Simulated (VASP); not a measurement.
## Sb2PdPt: pressure against volume scale, fitted and tested on a withheld row

System: Sb2PdPt, 1 Pt, 2 Sb and 1 Pd in the cell, space group P-3m1. It takes the structure of a Materials Project entry for Bi2PdPt (space group 164 there), with some of its atoms replaced by other elements, volume scaled by an estimate. From the study “Sb2PdPt with optB88-vdW: from relaxation to properties”.

Method: optB88-vdW; plane waves and PAW (Pt, Sb, Pd); invented cell (VASP 6.6.1). Settings shared by all rows: PAW datasets (Pt, Sb, Pd), PAW release PBE 64, 6×6×4 k-mesh, ENCUT 400 eV, ISMEAR -1, SIGMA 0.05 eV. Spin-orbit coupling is left out, and with elements this heavy it would split and shift bands near the Fermi level. The k-sampling is coarse for a metal, so the Fermi level, pressures and the shape of the cell carry errors. Modes at Γ alone can't show that the crystal is stable at other wave vectors. All values are for a static lattice at zero temperature.

Results; the value marked ? is withheld:

```csv
volume scale,pressure (GPa)
0.94,8.52
0.96,5.34
0.98,2.54
1,0.07
1.02,?
1.04,-4.01
1.06,-5.69
```

Choose a law, fit it, and give the withheld pressure (volume scale = 1.02).

**Law.** The bulk modulus is B = −dP/d ln V, and it changes with volume, so the pressure is fitted as a parabola in u = ln(V/1). In symbols, P = c0 + c1 u + c2 u², with pressure in GPa.

**Fit.** Least squares on 6 rows gives c0 = 0.06142, c1 = -116.856 and c2 = 316.713.

```csv
volume scale,u,computed,fit,computed − fit
0.94,-0.061875,8.52,8.504,0.016
0.96,-0.040822,5.34,5.359,-0.019
0.98,-0.020203,2.54,2.551,-0.011
1,0,0.07,0.061,0.009
1.04,0.039221,-4.01,-4.035,0.025
1.06,0.058269,-5.69,-5.672,-0.018
```

At V = 1, where u = 0, the slope gives B = −dP/d ln V = 117 GPa. The fit crosses zero pressure at u = 5.3e-4, V = 1.001.

Shape and fractional positions are held, so this modulus can lie above that of a cell free to relax.

**Prediction.** At volume scale = 1.02, u = 0.019803, so the law predicts -2.128 GPa. The computed value is -2.11 GPa, 0.018 above the prediction (0.9 % of it). The row lies between fitted rows, so this is an interpolation. The miss is about equal to the rms residual of the fit, 0.017.

Measured cost of this study's runs, whether or not they are used above (VASP, SCF, optB88-vdW, Sb2PdPt, 4 atoms, k-mesh 6×6×4, cutoff 400 eV): 7 runs, 30 to 34 s each, on 2 MPI ranks of Intel Xeon 6975P-C (Granite Rapids), shared host.

[Lines on the potential files, build, host, timing and source positions are cut from VASP's logs without a mark.]

[Logs are printed without paths, hosts, clocks, repeated set-up lines and the standing remarks that a program may print on its own settings, such as how far it seeks lower states.]

[Hosts, paths, dates, database ids (printed as entryN), source tags and the programs' standing remarks are cut or masked in the printed files.]

[A measured line is paired with the nearest computed mode of its activity, which favours agreement.]

[In band tables of VASP the shares of atoms and orbitals are scaled to a sum of 1 inside the atoms' spheres.]
